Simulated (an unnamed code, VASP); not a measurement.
# SnS2 (Berndtite-2T) in two plane-wave programs, part 2 of 2

One calculation is typed for both programs; each brings its own data sets. How far apart do they land? The structure shown is the start of the unnamed-code relaxation below; VASP solves that cell, so the two are compared at the walk's first step.

VASP 6.6.1 and the unnamed code.

So far. Step 3 (VASP: single point, PBE with D3(BJ), start cell, pair 1): The run ends at a pressure of 5.46 GPa, with forces up to 0.19 eV/Å.

### Step 6. VASP: single point, PBE with D3(BJ), start cell, pair 2

Level of this step: PBE with D3(BJ); plane waves and PAW (S, Sn_d) (VASP).

The same cell, functional, mesh and smearing now go to VASP, with its own data sets.

Contents of INCAR:

```
SYSTEM = SnS2
PREC = Accurate
ENCUT = 400
EDIFF = 1E-06
NELM = 120
ISMEAR = 0
SIGMA = 0.02
LREAL = .FALSE.
ALGO = Normal
GGA = PE
IVDW = 12
NBANDS = 19
LORBIT = 11
LWAVE = .FALSE.
LCHARG = .FALSE.
ISIF = 2
LASPH = .TRUE.
GGA_COMPAT = .FALSE.
EFERMI = MIDGAP
KPAR = 2
```

Contents of POSCAR:

```
SnS2
1.0
    3.6161470000      0.0000000000      0.0000000000
   -1.8080730000      3.1316750000      0.0000000000
    0.0000000000      0.0000000000      5.5010450000
S Sn
2 1
Direct
    0.3333331879      0.6666665602      0.2664311963
    0.6666665355      0.3333334398      0.7335688037
    0.0000000000      0.0000000000      0.0000000000
```

Contents of KPOINTS:

```
Automatic mesh
0
Gamma
12 12 8
0 0 0
```

Potentials, in the order of the species: S and Sn_d (PBE family, release 64).

Started as:

```bash
$ mpirun -np 2 vasp_std
```

Numbers of over 12 decimals in the logs are rounded to 6 here.

Output:

```text
[... set-up lines as in an earlier step ...]
 entering main loop
       N       E                     dE             d eps       ncg     rms          rms(c)
DAV:   1     0.188794120851E+03    0.18879E+03   -0.10967E+04  5119   0.141E+03
DAV:   2     0.649079824180E+01   -0.18230E+03   -0.17588E+03  5452   0.366E+02
DAV:   3    -0.128641222280E+02   -0.19355E+02   -0.18979E+02  6146   0.110E+02
DAV:   4    -0.134874251194E+02   -0.62330E+00   -0.62225E+00  6163   0.207E+01
[...]
DAV:  12    -0.130094213857E+02   -0.28159E-05   -0.39614E-06  6402   0.143E-02    0.161E-02
DAV:  13    -0.130094227463E+02   -0.13605E-05   -0.28214E-06  4995   0.134E-02    0.380E-03
DAV:  14    -0.130094227616E+02   -0.15288E-07   -0.70020E-08  3335   0.219E-03
   1 F= -.14086883E+02 E0= -.14086883E+02  d E =0.000000E+00
```

Parts of OUTCAR (step 6):

```text
 Edisp (eV)   -1.07746

  Total       1.63350     1.63350     1.62078     0.00000     0.00000     0.00000
  in kB      42.01080    42.01079    41.68379     0.00001     0.00000     0.00000
  external pressure =       41.90 kB  Pullay stress =        0.00 kB

 POSITION                                       TOTAL-FORCE (eV/Angst)
 -----------------------------------------------------------------------------------
     -0.00000      2.08778      1.46565        -0.000000      0.000000      0.190493
      1.80807      1.04389      4.03539         0.000000     -0.000000     -0.190493
      0.00000      0.00000      0.00000         0.000000      0.000000      0.000000
 -----------------------------------------------------------------------------------
    total drift:                                0.000503     -0.000000     -0.000000

  FREE ENERGIE OF THE ION-ELECTRON SYSTEM (eV)
  ---------------------------------------------------
  free  energy   TOTEN  =       -14.0868833871 eV

  energy  without entropy=      -14.0868833871  energy(sigma->0) =      -14.08688339

[... 1 part as in an earlier step ...]

[... 2 further parts left out ...]
[key lines of the parts left out:]
E-fermi :   6.6467
```

The run ends at a pressure of 4.19 GPa, with forces up to 0.19 eV/Å.

### Step 7. Comparison

Forces (eV/Å; atoms numbered as in POSCAR):

```
atom       unnamed x, y, z          VASP x, y, z
  S1   0.000, 0.000, 0.198   0.000, 0.000, 0.190
  S2  0.000, 0.000, -0.198  0.000, 0.000, -0.190
 Sn3   0.000, 0.000, 0.000   0.000, 0.000, 0.000
```

The forces differ by 3.7 meV/Å r.m.s., which is 4.1 % of the r.m.s. force of 0.090 eV/Å (both taken over all components).

### Step 8. The unnamed code: relaxation, PBE with D3(BJ)

The two programs are compared at the cell with which this relaxation starts, whose forces are those of its first step. The cell compared in this pair holds 63.65 Å³, against 62.30 Å³ for the pair before.

The structure compared here is the start of the unnamed-code relaxation; VASP solves that cell, so the two are compared at the walk's first step.

Contents of input.yaml:

```yaml
crystal:
  lattice:
    - [3.6270640672, 0.0, 0.0]
    - [-1.8135320336, 3.1411296233, 0.0]
    - [0.0, 0.0, 5.5868478944]
  atoms:
    - { symbol: S, position: [0.3333333333, 0.6666666667, 0.2625350197] }
    - { symbol: S, position: [0.6666666667, 0.3333333333, 0.7374649803] }
    - { symbol: Sn, position: [0.0, 0.0, 0.0] }
kpoints:
  mp_grid: { grid: [12, 12, 8] }
hamiltonian:
  xc: pbe
  dispersion: d3bj
  pseudopotentials: { kind: paw, paw: { folder: soft_1 } }
scf:
  occupations: { method: gaussian, width: 0.02 }
output:
  forces: true
  stress: true
  eigenvalues: true
relax:
  adjacent_minimum: "off"
  f_tol: 0.001
  max_steps: 60
  cell: { stress_tol: 0.01, fix: [volume] }
```

Started as:

```bash
$ dft run input.yaml --threads 4 --pin off --max-ram 10240MiB --backend cpu --events-out ev --progress --plain --runs-dir out
```

Output:

```text
[...]
Crystal: 3 atoms, lattice volume = 63.651 Å³
Basis set: ecut = 420 eV, 1243 PW (Γ), exchange–correlation on 50×50×80 points (8 copies of the dense FFT grid, shifted against one another)
Bands: 17, of which v1, the nominal top of the filled ones, is band 13 counted from 1 (12 counted from 0)
Symmetry: 12 space group operations
[...]
k-points: 131 of 1152
[...]
k-point 130: bands = [... 9 lower, 3.1434, 3.6645, 7.3749, 7.3749, 10.7380, 12.6993, 12.6993, 14.3644]
--- Relaxed structure (4 steps of the walk, 4 accepted, 1 SCFs on fresh bases) ---
[...]
cell:  # Å, volume = 63.6514 Å³
    - [3.642163, 0.0, 0]
    - [-1.821081, 3.154206, 0]
    - [0, 0, 5.540623]
  atoms:
    - { symbol: S, position: [0.333333, 0.666667, 0.266431] }
    - { symbol: S, position: [0.666667, 0.333333, 0.733569] }
    - { symbol: Sn, position: [0, 0, 0] }
[key lines of the parts left out:]
SCF converged after 9 iterations
Free energy (F): -7830.452257 eV
Fermi energy:    8.338456 eV
P = ⅓ Tr σ = 2.2350 GPa (22.350 kbar)
```

The job ended after 30 s (4 threads of Intel Xeon at 2.50GHz (Skylake/Cascade Lake), shared host; peak memory 0.48 GiB).

### Step 9. VASP: single point, PBE with D3(BJ), start cell, pair 3

The same cell, functional, mesh and smearing now go to VASP, with its own data sets.

INCAR is that of step 6.

Contents of POSCAR:

```
SnS2
1.0
    3.6270640000      0.0000000000      0.0000000000
   -1.8135320000      3.1411300000      0.0000000000
    0.0000000000      0.0000000000      5.5868480000
S Sn
2 1
Direct
    0.3333332272      0.6666664544      0.2625349750
    0.6666666136      0.3333332272      0.7374650250
    0.0000000000      0.0000000000      0.0000000000
```

KPOINTS is that of step 6.

Started as:

```bash
$ mpirun -np 2 vasp_std
```

Output:

```text
[... set-up lines as in an earlier step ...]
 entering main loop
       N       E                     dE             d eps       ncg     rms          rms(c)
DAV:   1     0.188258234763E+03    0.18826E+03   -0.10951E+04  5080   0.140E+03
DAV:   2     0.649077466088E+01   -0.18177E+03   -0.17534E+03  5487   0.356E+02
DAV:   3    -0.129135649786E+02   -0.19404E+02   -0.18971E+02  6163   0.110E+02
DAV:   4    -0.135376146952E+02   -0.62405E+00   -0.62282E+00  6113   0.208E+01
[...]
DAV:  12    -0.130574813836E+02   -0.19439E-05   -0.37458E-06  6486   0.139E-02    0.159E-02
DAV:  13    -0.130574829001E+02   -0.15165E-05   -0.31457E-06  5242   0.138E-02    0.417E-03
DAV:  14    -0.130574829136E+02   -0.13453E-07   -0.69768E-08  3419   0.214E-03
   1 F= -.14109928E+02 E0= -.14109928E+02  d E =0.000000E+00
```

Hardware: 2 MPI ranks of Intel Xeon 6975P-C (Granite Rapids), shared host.

From OUTCAR (step 9):

```text
 Edisp (eV)   -1.05245

  Total       1.25100     1.25100     1.22686     0.00000     0.00000     0.00000
  in kB      31.48909    31.48909    30.88142     0.00000     0.00000     0.00000
  external pressure =       31.29 kB  Pullay stress =        0.00 kB

 POSITION                                       TOTAL-FORCE (eV/Angst)
 -----------------------------------------------------------------------------------
      0.00000      2.09409      1.46674        -0.000000      0.000000      0.187951
      1.81353      1.04704      4.12010        -0.000000     -0.000000     -0.187951
      0.00000      0.00000      0.00000         0.000000      0.000000     -0.000000
 -----------------------------------------------------------------------------------
    total drift:                               -0.000000      0.000505      0.000000

  FREE ENERGIE OF THE ION-ELECTRON SYSTEM (eV)
  ---------------------------------------------------
  free  energy   TOTEN  =       -14.1099284979 eV

  energy  without entropy=      -14.1099284979  energy(sigma->0) =      -14.10992850

[... 1 part as in an earlier step ...]

[... 2 further parts left out ...]
[key lines of the parts left out:]
E-fermi :   6.3307
```

The run ends at a pressure of 3.13 GPa, with forces up to 0.19 eV/Å.

### Step 10. Comparison

Forces (eV/Å; atoms numbered as in POSCAR):

```
atom       unnamed x, y, z          VASP x, y, z
  S1   0.000, 0.000, 0.195   0.000, 0.000, 0.188
  S2  0.000, 0.000, -0.195  0.000, 0.000, -0.188
 Sn3   0.000, 0.000, 0.000   0.000, 0.000, 0.000
```

The forces differ by 3.4 meV/Å r.m.s., which is 3.9 % of the r.m.s. force of 0.089 eV/Å (both taken over all components).

### Step 11. Summary of results

```json
{
  "r.m.s. force difference (single point, PBE with D3(BJ), start cell, pair 1)": "3.9 meV/Å",
  "r.m.s. force difference (single point, PBE with D3(BJ), start cell, pair 2)": "3.7 meV/Å",
  "r.m.s. force difference (single point, PBE with D3(BJ), start cell, pair 3)": "3.4 meV/Å"
}
```

**Reading.** The r.m.s. force difference is 3.9 meV/Å (single point, PBE with D3(BJ), start cell, pair 1), within the 12 meV/Å picked in this series as the mark of a large difference. 13 further pairs of this series are not shown here. Such differences can come from data sets, numerical settings and the points named under the comparisons, not from the functional's error against experiment.

[Lines on the potential files, build, host, timing and source positions are cut from VASP's logs without a mark.]

[Logs are printed without paths, hosts, clocks, repeated set-up lines and the standing remarks that a program may print on its own settings, such as how far it seeks lower states.]

[Hosts, paths, dates, database ids (printed as entryN), source tags and the programs' standing remarks are cut or masked in the printed files.]

[VASP runs that did not converge can be left out without a line of their own.]
